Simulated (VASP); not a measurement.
## LiO: molecular dynamics

How do the atoms of LiO move at these temperatures? The start is a cell from a database of measured crystal structures.

Main program and level: VASP 6.6.1; PBEsol; plane waves and PAW (O, Li).

## Step 1: The starting structure

It takes space group P6_3/mmc (No. 194, hexagonal). Conventional cell: a = 3.164 Å, b = 3.164 Å, c = 7.724 Å, α = 90.00°, β = 90.00°, γ = 120.00°. Nearest to O lie 1 O at 1.61 Å and 6 Li at 2.00 to 2.15 Å. Nearest to Li lie 6 O at 2.15 Å. Li has 6 O at 2.00 Å nearest. Farther neighbours and most contacts between anions are not listed.

## Step 2: Relax the host

The later steps need the crystal at this functional's own lattice; a raised cutoff keeps the stress reliable while the cell changes.

INCAR reads:

```
SYSTEM = LiO
PREC = Accurate
ENCUT = 520
EDIFF = 1E-06
NELM = 120
ISMEAR = 0
SIGMA = 0.1
LREAL = .FALSE.
ALGO = Normal
GGA = PS
NBANDS = 22
LORBIT = 11
LWAVE = .FALSE.
LCHARG = .FALSE.
KPAR = 4
IBRION = 2
NSW = 40
ISIF = 3
EDIFFG = -0.02
POTIM = 0.4
```

POSCAR reads:

```
LiO
1.0
    3.1640000000      0.0000000000      0.0000000000
   -1.5820000000      2.7401043776      0.0000000000
    0.0000000000      0.0000000000      7.7240000000
O Li
4 4
Direct
    0.6666666667      0.3333333333      0.1461000000
    0.3333333333      0.6666666667      0.6461000000
    0.6666666667      0.3333333333      0.3539000000
    0.3333333333      0.6666666667      0.8539000000
    0.0000000000      0.0000000000      0.5000000000
    0.0000000000      0.0000000000      0.0000000000
    0.6666666667      0.3333333333      0.7500000000
    0.3333333333      0.6666666667      0.2500000000
```

KPOINTS reads:

```
Automatic mesh
0
Gamma
7 7 3
0 0 0
```

PAW data sets: O and Li (PBE family, release 64).

The run is started by

```
mpirun -np 4 vasp_std
```

What it wrote:

```text
[banner, memory and clock lines left out]
running    4 mpi-ranks, on    1 nodes
 distrk:  each k-point on    1 cores,    4 groups
 distr:  one band on    1 cores,    1 groups

 POSCAR found type information on POSCAR O Li
 POSCAR found :  2 types and       8 ions
|                                                                             |
|               ----> ADVICE to this user running VASP <----                  |
|                                                                             |
|     You enforced a specific xc type in the INCAR file but a different       |
|     [... a line on the potential file left out ...]
|     I HOPE YOU KNOW WHAT YOU ARE DOING!                                     |
|                                                                             |

 LDA part: xc-table for (Slater+PW92), standard interpolation
 POSCAR, INCAR and KPOINTS ok, starting setup
 FFT: planning ... GRIDC
 FFT: planning ... GRID_SOFT
 FFT: planning ... GRID
 WAVECAR not read
 entering main loop
       N       E                     dE             d eps       ncg     rms          rms(c)
DAV:   1     0.122398514870E+03    0.12240E+03   -0.14637E+04   728   0.117E+03
DAV:   2    -0.338418035615E+02   -0.15624E+03   -0.15099E+03   960   0.243E+02
DAV:   3    -0.419903575681E+02   -0.81486E+01   -0.81079E+01   878   0.570E+01
DAV:   4    -0.420435900305E+02   -0.53232E-01   -0.53223E-01   810   0.518E+00
DAV:   5    -0.420439067969E+02   -0.31677E-03   -0.31675E-03   878   0.383E-01    0.104E+01
DAV:   6    -0.403527123911E+02    0.16912E+01   -0.32127E+00   794   0.113E+01    0.490E+00
DAV:   7    -0.401401622676E+02    0.21255E+00   -0.21656E-01   746   0.340E+00    0.216E+00
DAV:   8    -0.401154320624E+02    0.24730E-01   -0.79022E-02   776   0.228E+00    0.216E-01
DAV:   9    -0.401163676903E+02   -0.93563E-03   -0.75897E-03   824   0.598E-01    0.106E-01
DAV:  10    -0.401165569483E+02   -0.18926E-03   -0.84213E-04   746   0.221E-01    0.406E-02
DAV:  11    -0.401165691185E+02   -0.12170E-04   -0.14811E-04   770   0.795E-02    0.751E-03
DAV:  12    -0.401165712351E+02   -0.21165E-05   -0.84528E-06   836   0.184E-02    0.368E-03
DAV:  13    -0.401165717366E+02   -0.50156E-06   -0.80220E-07   484   0.652E-03
   1 F= -.40116572E+02 E0= -.40116572E+02  d E =-.401166E+02
 curvature:   0.00 expect dE= 0.000E+00 dE for cont linesearch  0.000E+00
 trial: gam= 0.00000 g(F)=  0.201E+00 g(S)=  0.119E+00 ort = 0.000E+00 (trialstep = 0.100E+01)
 search vector abs. value=  0.320E+00
 bond charge predicted
       N       E                     dE             d eps       ncg     rms          rms(c)
DAV:   1    -0.401708805992E+02   -0.54309E-01   -0.45157E+01   704   0.483E+01    0.256E+00
DAV:   2    -0.401838648755E+02   -0.12984E-01   -0.10717E+00   770   0.727E+00    0.115E+00
DAV:   3    -0.401765780715E+02    0.72868E-02   -0.11499E-02   804   0.878E-01    0.570E-01
DAV:   4    -0.401748305425E+02    0.17475E-02   -0.45554E-03   764   0.544E-01    0.851E-02
DAV:   5    -0.401747981820E+02    0.32361E-04   -0.56639E-04   812   0.163E-01    0.249E-02
DAV:   6    -0.401747958319E+02    0.23501E-05   -0.13872E-05   794   0.271E-02    0.127E-02
DAV:   7    -0.401747965429E+02   -0.71100E-06   -0.56080E-06   764   0.147E-02
   2 F= -.40174797E+02 E0= -.40174797E+02  d E =-.582248E-01
[...]
3 F= -.40222467E+02 E0= -.40222467E+02  d E =-.105895E+00
[...]
4 F= -.40222468E+02 E0= -.40222468E+02  d E =-.105896E+00
[...]
5 F= -.40227106E+02 E0= -.40227106E+02  d E =-.463769E-02
 trial-energy change:   -0.004638  1 .order   -0.004616   -0.005854   -0.003378
 step:   2.0571(harm=  2.1906)  dis= 0.00438  next Energy=   -40.229206 (dE=-0.674E-02)
 bond charge predicted
       N       E                     dE             d eps       ncg     rms          rms(c)
DAV:   1    -0.402555653889E+02   -0.28459E-01   -0.55471E-01   740   0.576E+00    0.114E+00
DAV:   2    -0.402298827042E+02    0.25683E-01   -0.74552E-02   740   0.186E+00    0.210E-01
DAV:   3    -0.402294946683E+02    0.38804E-03   -0.33118E-03   724   0.386E-01    0.686E-02
DAV:   4    -0.402293966977E+02    0.97971E-04   -0.15562E-04   842   0.947E-02    0.260E-02
DAV:   5    -0.402293928650E+02    0.38327E-05   -0.26675E-05   824   0.336E-02    0.394E-03
DAV:   6    -0.402293925866E+02    0.27838E-06   -0.41831E-07   424   0.541E-03
   6 F= -.40229393E+02 E0= -.40229393E+02  d E =-.692447E-02
 curvature:  -1.12 expect dE=-0.866E-04 dE for cont linesearch -0.187E-04
 trial: gam=-0.04234 g(F)=  0.373E-04 g(S)=  0.401E-04 ort = 0.330E-03 (trialstep = 0.115E+01)
 search vector abs. value=  0.612E-04
 reached required accuracy - stopping structural energy minimisation
```

Wall time 13 s (4 MPI ranks of AMD EPYC 9R45, shared host); peak memory 0.68 GiB.

The logs omit lines about the potential files and the build; timing stands in the text.

Parts of OUTCAR (step 2):

```text
ion  position               nearest neighbor table
   1  0.667  0.333  0.146-   3 1.61   8 2.00   8 2.00   8 2.00   6 2.15   6 2.15   6 2.15
   2  0.333  0.667  0.646-   4 1.61   7 2.00   7 2.00   7 2.00   5 2.15   5 2.15   5 2.15
   3  0.667  0.333  0.354-   1 1.61   8 2.00   8 2.00   8 2.00   5 2.15   5 2.15   5 2.15
   4  0.333  0.667  0.854-   2 1.61   7 2.00   7 2.00   7 2.00   6 2.15   6 2.15   6 2.15
   5  0.000  0.000  0.500-   2 2.15   3 2.15   3 2.15   2 2.15   3 2.15   2 2.15   7 2.66   8 2.66
                             7 2.66   8 2.66   8 2.66   7 2.66
   6  0.000  0.000  0.000-   1 2.15   4 2.15   1 2.15   4 2.15   1 2.15   4 2.15   7 2.66   8 2.66
                             7 2.66   8 2.66   8 2.66   7 2.66
   7  0.667  0.333  0.750-   2 2.00   4 2.00   2 2.00   4 2.00   2 2.00   4 2.00   5 2.66   6 2.66
                             5 2.66   6 2.66   5 2.66   6 2.66
   8  0.333  0.667  0.250-   1 2.00   3 2.00   1 2.00   3 2.00   1 2.00   3 2.00   5 2.66   6 2.66
                             5 2.66   6 2.66   5 2.66   6 2.66

  LATTYP: Found a hexagonal cell.
 ALAT       =     3.1640000000
 C/A-ratio  =     2.4412136536

 Subroutine GETGRP returns: Found 24 space group operations
 (whereof 12 operations were pure point group operations)

The static configuration has the point symmetry D_3d.
 The point group associated with its full space group is D_6h.

 Found     16 irreducible k-points:

   k-points           NKPTS =     16   k-points in BZ     NKDIM =     16   number of bands    NBANDS=     22

   dimension x,y,z NGX =    24 NGY =   24 NGZ =   60
   dimension x,y,z NGXF=    48 NGYF=   48 NGZF=  120

   ENCUT  =  520.0 eV  38.22 Ry    6.18 a.u.   5.88  5.88 14.36*2*pi/ulx,y,z

   NELECT =      28.0000    total number of electrons

 k-points in reciprocal lattice and weights: Automatic mesh
   0.00000000  0.00000000  0.00000000       0.007
   0.14285714  0.00000000  0.00000000       0.041
   0.28571429  0.00000000  0.00000000       0.041
   0.42857143  0.00000000  0.00000000       0.041
   0.14285714  0.14285714  0.00000000       0.041
   0.28571429  0.14285714  0.00000000       0.082
   0.42857143  0.14285714  0.00000000       0.041
   0.28571429  0.28571429  0.00000000       0.041
   0.00000000  0.00000000  0.33333333       0.014
[...]
0.42857143  0.14285714  0.33333333       0.082
   0.28571429  0.28571429  0.33333333       0.082

 average (electrostatic) potential at core
       1 -72.8394       2 -72.8394       3 -72.8394       4 -72.8394       5 -25.6294
       6 -25.6294       7 -25.2998       8 -25.2998

 E-fermi :   2.7526

 k-point     1 :       0.0000    0.0000    0.0000
  band No.  band energies     occupation
    ...
     10      -1.0625      2.00000
     11       2.0489      2.00000
     12       2.0489      2.00000
     13       2.3204      2.00000
     14       2.3204      2.00000
     15       4.3986      0.00000
     16       6.6630      0.00000
     17       8.3037      0.00000
     18       8.8656      0.00000
     19      11.1320      0.00000
    ...

 k-point     2 :       0.1429    0.0000    0.0000
  band No.  band energies     occupation
    ...
     10      -1.1442      2.00000
     11       1.5225      2.00000
     12       1.8718      2.00000
     13       1.9125      2.00000
     14       2.3276      2.00000
     15       4.5683      0.00000
     16       6.6425      0.00000
     17       8.7770      0.00000
     18       9.2739      0.00000
     19      11.4852      0.00000
    ...

 k-point     3 :       0.2857    0.0000    0.0000
  band No.  band energies     occupation
    ...
     10      -1.3568      2.00000
     11       0.6215      2.00000
     12       1.0164      2.00000
     13       1.5635      2.00000
     14       2.2679      2.00000
     15       4.9059      0.00000
     16       6.5117      0.00000
     17       9.6425      0.00000
     18      10.1767      0.00000
     19      12.1603      0.00000
    ...

  Total       -0.0037512     -0.0037512     -0.0910365      0.0000000      0.0000000      0.0000000
  in kB       -0.0933639     -0.0933639     -2.2658324      0.0000000      0.0000000      0.0000000
  external PRESSURE =      -0.8175201 kB  Pullay stress =       0.0000000 kB

  energy-cutoff  :      520.00
  volume of cell :       64.37
      direct lattice vectors                 reciprocal lattice vectors
     3.130963314 -0.000000000  0.000000000     0.319390520  0.184400202  0.000000000
    -1.565481657  2.711493769  0.000000000     0.000000000  0.368800405 -0.000000000
    -0.000000000  0.000000000  7.582485002    -0.000000000 -0.000000000  0.131882885

 POSITION                                       TOTAL-FORCE (eV/Angst)
 -----------------------------------------------------------------------------------
      1.56548      0.90383      1.13046         0.000000     -0.000000     -0.015551
     -0.00000      1.80766      4.92170         0.000000     -0.000000     -0.015551
      1.56548      0.90383      2.66079        -0.000000      0.000000      0.015551
     -0.00000      1.80766      6.45203        -0.000000      0.000000      0.015551
     -0.00000      0.00000      3.79124        -0.000000     -0.000000      0.000000
      0.00000      0.00000      0.00000        -0.000000     -0.000000      0.000000
      1.56548      0.90383      5.68686         0.000000     -0.000000     -0.000000
     -0.00000      1.80766      1.89562        -0.000000      0.000000      0.000000
 -----------------------------------------------------------------------------------
    total drift:                               -0.000000      0.000000      0.000000

  FREE ENERGIE OF THE ION-ELECTRON SYSTEM (eV)
  ---------------------------------------------------
  free  energy   TOTEN  =       -40.2293925866 eV

  energy  without entropy=      -40.2293925866  energy(sigma->0) =      -40.22939259

 reached required accuracy - stopping structural energy minimisation

 total charge
# of ion       s       p       d       tot
------------------------------------------
    1        1.567   3.361   0.000   4.929
    2        1.567   3.361   0.000   4.929
    3        1.567   3.361   0.000   4.929
    4        1.567   3.361   0.000   4.929
    5        0.091   0.188   0.000   0.279
    6        0.091   0.188   0.000   0.279
    7        0.117   0.288   0.000   0.405
    8        0.117   0.288   0.000   0.405
--------------------------------------------------
tot          6.684  14.397   0.000  21.081

[... 3 further parts left out ...]
```

CONTCAR:

```
LiO
   1.00000000000000
     3.1309633144857072   -0.0000000000000000    0.0000000000000000
    -1.5654816572428536    2.7114937686869727    0.0000000000000000
    -0.0000000000000000    0.0000000000000000    7.5824850024508308
  O               Li
     4     4
Direct
     0.6666666667000030    0.3333333332999970    0.1490877942499785
     0.3333333332999970    0.6666666667000030    0.6490877942499785
     0.6666666667000030    0.3333333332999970    0.3509122057500215
     0.3333333332999970    0.6666666667000030    0.8509122057500215
     0.0000000000000000    0.0000000000000000    0.5000000000000000
     0.0000000000000000    0.0000000000000000    0.0000000000000000
     0.6666666667000030    0.3333333332999970    0.7500000000000000
     0.3333333332999970    0.6666666667000030    0.2500000000000000
```

The gap is read on the k-mesh alone, so it is an upper bound where the band edges lie off the mesh. The PAW data sets were made with PBE, which is usual practice but a small mismatch for other functionals. The run keeps the 24 symmetry operations of its start, so it cannot find a distortion of lower symmetry.

Relaxation path:

```
step  energy less that of the first step (eV)  largest force (eV/Å)  pressure (GPa)  volume (Å³)
   1                                   0.0000                1.1422           -5.40        66.96
   2                                  -0.0582                1.1177            1.66        64.79
   3                                  -0.1059                0.0614           -1.46        65.61
   4                                  -0.1059                0.0920           -1.35        65.59
   5                                  -0.1105                0.0575           -0.79        65.04
   6                                  -0.1128                0.0156           -0.08        64.37
```

```
conventional cell, symmetrised  before  after  change
                         a (Å)   3.164  3.131  -1.0 %
                         b (Å)   3.164  3.131  -1.0 %
                         c (Å)   7.724  7.582  -1.8 %
              volume (Å³/atom)    8.37   8.05  -3.9 %
```

The atoms that moved most (Å, as changes of fractional coordinates times the final cell):

```
atom     dx     dy      dz  length
  O2  0.000  0.000   0.023   0.023
  O4  0.000  0.000  -0.023   0.023
  O1  0.000  0.000   0.023   0.023
  O3  0.000  0.000  -0.023   0.023
```

Final coordinates:

```cif
data_structure
_symmetry_space_group_name_H-M 'P 1'
_symmetry_Int_Tables_number 1
_cell_length_a 3.1310
_cell_length_b 3.1310
_cell_length_c 7.5825
_cell_angle_alpha 90.000
_cell_angle_beta 90.000
_cell_angle_gamma 120.000
_cell_volume 64.37
loop_
_atom_site_label
_atom_site_type_symbol
_atom_site_fract_x
_atom_site_fract_y
_atom_site_fract_z
_atom_site_occupancy
O1 O 0.66667 0.33333 0.14909 1
O2 O 0.33333 0.66667 0.64909 1
O3 O 0.66667 0.33333 0.35091 1
O4 O 0.33333 0.66667 0.85091 1
Li5 Li 0.00000 0.00000 0.50000 1
Li6 Li 0.00000 0.00000 0.00000 1
Li7 Li 0.66667 0.33333 0.75000 1
Li8 Li 0.33333 0.66667 0.25000 1
```

This step gave:

- electronic cycles: 42
- electrons: 28
- free energy (TOTEN): -40.23 eV
- Fermi energy: 2.753 eV
- labelled metallic, from the levels on this mesh: no
- gap on the k-mesh: 2.071 eV
- least direct gap on the k-mesh: 2.078 eV

The run ended after 6 ionic steps, 0.113 eV below its first step, once forces and stress met EDIFFG = -0.02.

(Part 1 of 3 ends here.)

[Lines on the potential files, build, host, timing and source positions are cut from VASP's logs without a mark.]

[Logs are printed without paths, hosts, clocks, repeated set-up lines and the standing remarks that a program may print on its own settings, such as how far it seeks lower states.]

[Hosts, paths, dates, database ids (printed as entryN), source tags and the programs' standing remarks are cut or masked in the printed files.]

[Runs that stopped without an error message from VASP are left out.]
